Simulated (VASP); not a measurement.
# TcB (P-6m2) in VASP: a series of runs

Runs on TcB. Level: PBEsol. Tasks: single point.

All numbers are computed with VASP 6.6.1; they aren't measurements. Logs are shortened: lines on timing, memory, paths and dates and some standing lists are left out, and cuts for length are marked.

### 1 The cell of the first run

It takes space group P-6m2 (No. 187, hexagonal). Conventional cell: a = 2.880 Å, b = 2.880 Å, c = 2.946 Å, α = 90.00°, β = 90.00°, γ = 120.00°. Within 3.0 Å of Tc (site symmetry -6m2) lie 6 B at 2.22 Å and 8 Tc at 2.88 to 2.95 Å. B (site symmetry -6m2) has 6 Tc at 2.22 Å and 8 B at 2.88 to 2.95 Å within 3.0 Å.

### 2 Single point, PBEsol

Contents of INCAR:

```
PREC = Accurate
ENCUT = 500
EDIFF = 1E-6
ISMEAR = -1
SIGMA = 0.05
LREAL = F
LASPH = T
NELM = 120
ALGO = Normal
ISIF = 2
LWAVE = F
LCHARG = F
GGA = PS
NBANDS = 15
GGA_COMPAT = F
```

Contents of KPOINTS:

```
Automatic mesh
0
Gamma
  12 12 10
```

Contents of POSCAR:

```
TcB
1.0
    2.8803887100      0.0000000000      0.0000000000
   -1.4401943500      2.4944898000      0.0000000000
    0.0000000000      0.0000000000      2.9455520000
Tc B
1 1
Direct
    0.0000000000      0.0000000000      0.0000000000
    0.3333333300      0.6666666700      0.5000000000
```

Potentials or basis: VASP PAW PBE potentials, release 64 (Tc_pv, B).

Run with:

```
cat potpaw_PBE.64/Tc_pv/POTCAR potpaw_PBE.64/B/POTCAR > POTCAR
mpirun -np 1 vasp_std > vasp.out
```

OUTCAR:

```text
PREC = Accurate
   ENCUT = 500
   EDIFF = 1E-6
   ISMEAR = -1
   LREAL = F
   LASPH = T
   NELM = 120
   ISIF = 2
   GGA = PS

 ion  position               nearest neighbor table
   1  0.000  0.000  0.000-   2 2.22   2 2.22   2 2.22   2 2.22   2 2.22   2 2.22
   2  0.333  0.667  0.500-   1 2.22   1 2.22   1 2.22   1 2.22   1 2.22   1 2.22

  LATTYP: Found a hexagonal cell.
 ALAT       =     2.8803887100
 C/A-ratio  =     1.0226230890

  Lattice vectors:

 A1 = (   2.8803887100,   0.0000000000,   0.0000000000)
 A2 = (  -1.4401943500,   2.4944898000,   0.0000000000)
 A3 = (   0.0000000000,   0.0000000000,   2.9455520000)

Analysis of symmetry for initial positions (statically):
=====================================================================
 Subroutine PRICEL returns:
 Original cell was already a primitive cell.

 Routine SETGRP: Setting up the symmetry group for a
 hexagonal supercell.

 Subroutine GETGRP returns: Found 12 space group operations
 (whereof 12 operations were pure point group operations)
 out of a pool of 24 trial point group operations.

The static configuration has the point symmetry D_3h.

Analysis of symmetry for dynamics (positions and initial velocities):
=====================================================================
 Subroutine PRICEL returns:
 Original cell was already a primitive cell.

 Routine SETGRP: Setting up the symmetry group for a
 hexagonal supercell.

 Subroutine GETGRP returns: Found 12 space group operations
 (whereof 12 operations were pure point group operations)
 out of a pool of 24 trial point group operations.

The dynamic configuration has the point symmetry D_3h.

 Subroutine INISYM returns: Found 12 space group operations
 (whereof 12 operations are pure point group operations),
 and found     1 'primitive' translations

----------------------------------------------------------------------------------------

                                     Primitive cell

  volume of cell :      21.1641

  direct lattice vectors                    reciprocal lattice vectors
     2.880388710  0.000000000  0.000000000     0.347175364  0.200441789  0.000000000
    -1.440194350  2.494489800  0.000000000     0.000000000  0.400883579  0.000000000
     0.000000000  0.000000000  2.945552000     0.000000000  0.000000000  0.339494940

  length of vectors
     2.880388710  2.880388711  2.945552000     0.400883580  0.400883579  0.339494940

  position of ions in fractional coordinates (direct lattice)
     0.000000000  0.000000000  0.000000000
     0.333333330  0.666666670  0.500000000

[... 87 lines left out ...]
   NELECT =      16.0000    total number of electrons
   NUPDOWN=      -1.0000    fix difference up-down
   EMIN   =  10.00;   EMAX   =-10.00  energy-range for DOS
   EFERMI =   0.00;   METHOD = LEGACY
   ISMEAR =    -1;   SIGMA  =   0.05  broadening in eV -4-tet -1-fermi 0-gaus
   EFERMI_NEDOS =   21; number of points for ismear=-14 and -15
   IALGO  =     38    algorithm
   IMIX   =      4    mixing-type and parameters
     AMIX     =   0.40;   BMIX     =  1.00
     AMIX_MAG =   1.60;   BMIX_MAG =  1.00
  volume/ion in A,a.u.               =      10.58        71.41
  Fermi-wavevector in a.u.,A,eV,Ry     =   1.491357  2.818256 30.261344  2.224146
  Thomas-Fermi vector in A             =   2.604022
   LORBIT       =      0    0 simple, 1 ext, 2 COOP (PROOUT), +10 PAW based schemes
   GGA     = PS    functional components
   LHFCALC =     F    Hartree Fock is set to
   AEXX    =    0.0000 exact exchange contribution
   IVDW    =     0    specifies the selected vdW correction
   LEPSILON=     F    determine dielectric tensor
   LRPA    =     F    only Hartree local field effects (RPA)
 non-spin polarized calculation
  energy-cutoff  :      500.00
  volume of cell :       21.16
 maximum number of plane-waves:       550
 NGX is ok and might be reduce to    24
   NGX = 11   NGY = 11   NGZ = 11

 number of electron      15.9999999 magnetization

 Free energy of the ion-electron system (eV)
  ---------------------------------------------------
  ext. energy  EPLUGINS =         0.00000000
  ---------------------------------------------------
  free energy    TOTEN  =       -18.92789882 eV

  energy without entropy =      -18.91981377  energy(sigma->0) =      -18.92385629

 E-fermi :  10.3306     XC(G=0): -13.3738

 val. band max:       10.3168154513   @ k =   0.5000  -0.0000   0.3000
 cond. band min:      10.3312915524   @ k =   0.4167   0.0833   0.4000
 fundamental gap:      0.0144761012
 Fermi energy:        10.3306033070

 k-point     1 :       0.0000    0.0000    0.0000
  band No.  band energies     occupation
      1     -28.1288      2.00000
      2     -28.0596      2.00000
      3     -28.0596      2.00000
      4      -0.2912      2.00000
      5       6.3749      2.00000
      6       7.9058      2.00000
      7       7.9058      2.00000
      8      11.6162      0.00000
      9      11.6162      0.00000
     10      12.7438      0.00000
     11      17.9602      0.00000
     12      17.9602      0.00000
     13      21.1639      0.00000
     14      25.7783      0.00000
[... 401 lines left out ...]
      2     -28.1682      2.00000
      3     -28.0965      2.00000
      4       2.1579      2.00000
      5       5.7406      2.00000
      6       7.3549      2.00000
      7       8.2138      2.00000
      8       9.9969      1.99747
      9      11.1482      0.00000
     10      14.7740      0.00000
     11      15.7636      0.00000
     12      17.3781      0.00000
     13      23.0400      0.00000
     14      25.1996      0.00000
     15      28.0443      0.00000

 [... further k-points ...]

------------------------ aborting loop because EDIFF is reached ----------------------------------------

  FORCE on cell =-STRESS in cart. coord.  units (eV):
  Direction    XX          YY          ZZ          XY          YZ          ZX
  --------------------------------------------------------------------------------------
  -------------------------------------------------------------------------------------
  Total       -1.2326193     -1.2326193     -1.4975769     -0.0000000      0.0000000      0.0000000
  in kB      -93.3125397    -93.3125401   -113.3705297     -0.0000002      0.0000000      0.0000000
  external PRESSURE =     -99.9985365 kB  Pullay stress =       0.0000000 kB

 VOLUME and BASIS-vectors are now :
 -----------------------------------------------------------------------------
  energy-cutoff  :      500.00
  volume of cell :       21.16
      direct lattice vectors                 reciprocal lattice vectors
     2.880388710  0.000000000  0.000000000     0.347175364  0.200441789  0.000000000
    -1.440194350  2.494489800  0.000000000     0.000000000  0.400883579  0.000000000
     0.000000000  0.000000000  2.945552000     0.000000000  0.000000000  0.339494940

 POSITION                                       TOTAL-FORCE (eV/Angst)
 -----------------------------------------------------------------------------------
      0.00000      0.00000      0.00000        -0.000000      0.000000      0.000000
     -0.00000      1.66299      1.47278         0.000000     -0.000000      0.000000
 -----------------------------------------------------------------------------------
    total drift:                                0.000000     -0.000000      0.000000

  FREE ENERGIE OF THE ION-ELECTRON SYSTEM (eV)
  ---------------------------------------------------
  free  energy   TOTEN  =       -18.9278988192 eV

  energy  without entropy=      -18.9198137677  energy(sigma->0) =      -18.92385629
```

It took 22 s on 1 thread of Intel Xeon (Emerald Rapids), shared host; peak memory 0.16 GiB.

Results:

```
Free energy            : -18.9279 eV
Pressure               : -10.0 GPa
Band gap on the k mesh : zero (bands 8 and 9 overlap by 2.38 eV)
```

Levels at points of the mesh, in eV from the Fermi level:
| k point | band 6 | band 7 | band 8 | band 9 | band 10 | band 11 |
| --- | --- | --- | --- | --- | --- | --- |
| (0.00, 0.00, 0.00) | -2.42 | -2.42 | 1.29 | 1.29 | 2.41 | 7.63 |
| (0.50, 0.00, 0.00) | -3.16 | -3.02 | 0.65 | 1.62 | 3.53 | 4.36 |
| (0.00, 0.00, 0.50) | -1.29 | -1.29 | -1.07 | -1.07 | 2.26 | 6.69 |
| (0.50, 0.00, 0.50) | -2.89 | -1.92 | 0.93 | 2.32 | 2.63 | 7.84 |

Caveat: the cell stands under tension; the PAW data sets were made with another functional, which shifts forces and pressure a little.

### 3 Single point, PBEsol, non-collinear spin, zero start, spin-orbit coupling

Contents of INCAR:

```
SYSTEM = TcB
PREC = Accurate
ENCUT = 500
EDIFF = 1E-6
ISMEAR = -1
SIGMA = 0.05
LREAL = .False.
LASPH = .True.
NELM = 200
ALGO = Normal
ISIF = 2
LWAVE = .False.
LCHARG = .False.
MAGMOM = 0 0 0 0 0 0
LORBIT = 11
LSORBIT = .True.
GGA_COMPAT = .False.
LORBMOM = .True.
LMAXMIX = 4
GGA = PS
NBANDS = 28
```

Contents of KPOINTS:

```
regular mesh
0
Gamma
  12 12 10
  0 0 0
```

POSCAR is that of step 2.

Potentials or basis: VASP PAW PBE potentials, release 64 (Tc_pv, B).

Run with:

```
cat potpaw_PBE.64/Tc_pv/POTCAR potpaw_PBE.64/B/POTCAR > POTCAR
mpirun -np 1 vasp_ncl > vasp.out
```

Wall time 2.3 min (1 thread of Intel Xeon (Emerald Rapids), shared host); peak memory 0.31 GiB.

Results (log left out):

| Property | Result |
| --- | --- |
| Free energy | -19.0201 eV |
| Pressure | -9.9 GPa |
| Net moment | 0.00 μB per cell |
| Valence electrons inside the program's atomic spheres | Tc 12.25; B 1.83 |

Stress tensor (GPa, compression positive):
```
 -9.25   0.00   0.00
  0.00  -9.25   0.00
  0.00   0.00 -11.25
```

Moments on the atoms (μB; x, y, z):
```
Tc  0.00 0.00 0.00
B   0.00 0.00 0.00
```

Caveat: the cell stands under tension; the PAW data sets were made with another functional, which shifts forces and pressure a little.
